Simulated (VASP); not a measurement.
**VASP inputs for SiGe (strained database structure)**

INCAR

```
LCHARG = .FALSE.
EDIFF = 1E-7
ISMEAR = -1
ENCUT = 520
LASPH = .TRUE.
NBANDS = 26
NELM = 120
PREC = Accurate
LREAL = .FALSE.
SIGMA = 0.02
NSW = 0
IBRION = -1
GGA = PE
LWAVE = .FALSE.
ISIF = 2
```

KPOINTS

```
KPOINTS created by Atomic Simulation Environment
0
Gamma
12 12 4
0 0 0
```

KPOINTS_OPT

```
special points
6
Reciprocal
0.0000000000 0.0000000000 0.0000000000 1
0.5000000000 0.0000000000 0.0000000000 1
0.3333333333 0.3333333333 0.0000000000 1
0.0000000000 0.0000000000 0.5000000000 1
0.5000000000 0.0000000000 0.5000000000 1
0.3333333333 0.3333333333 0.5000000000 1
```

POSCAR

```
Si Ge
 1.0000000000000000
     4.0198444514648264   -0.0000000000288674    0.0000000000000000
    -2.0099222257074132    3.4812874142448953    0.0000000000000000
     0.0000000000000000    0.0000000000000000    6.6395709771000000
 Si  Ge
   2   2
Cartesian
  2.0099222257407465  1.1604291380623870  5.8080955552789826
  0.0000000000166664  2.3208582761536412  2.4883100667289830
  2.0099222257407465  1.1604291380623870  3.3213078986625404
  0.0000000000166664  2.3208582761536412  0.0015224101125402
```

VASP ran with the recommended PBE PAW datasets (36 valence electrons in the cell).

Task: What does this run give?

Result: gap between bands v and c 0.24 eV; least direct gap 0.24 eV; pressure -3.8 GPa.

Band v is the last that the valence electrons fill when counted band by band, and c is the next. Levels in eV from the top of v:

| point | v−1 | v | c | c+1 |
| --- | --- | --- | --- | --- |
| Γ | 0.00 | 0.00 | 0.24 | 0.70 |
| M | -2.64 | -1.39 | 0.58 | 1.80 |
| K | -3.25 | -3.02 | 1.38 | 4.37 |
| A | -0.86 | -0.86 | 0.98 | 0.98 |
| L | -2.26 | -2.26 | 0.67 | 0.67 |
| H | -1.90 | -1.90 | 1.33 | 1.33 |

Time and hardware: the PBE single point behind this (4 atoms in its input) took 1.9 min (wall time) on one MPI rank of Intel Xeon Platinum 8488C. The command was `mpirun -np 1 vasp_std`. The host was shared, so the time is rough.
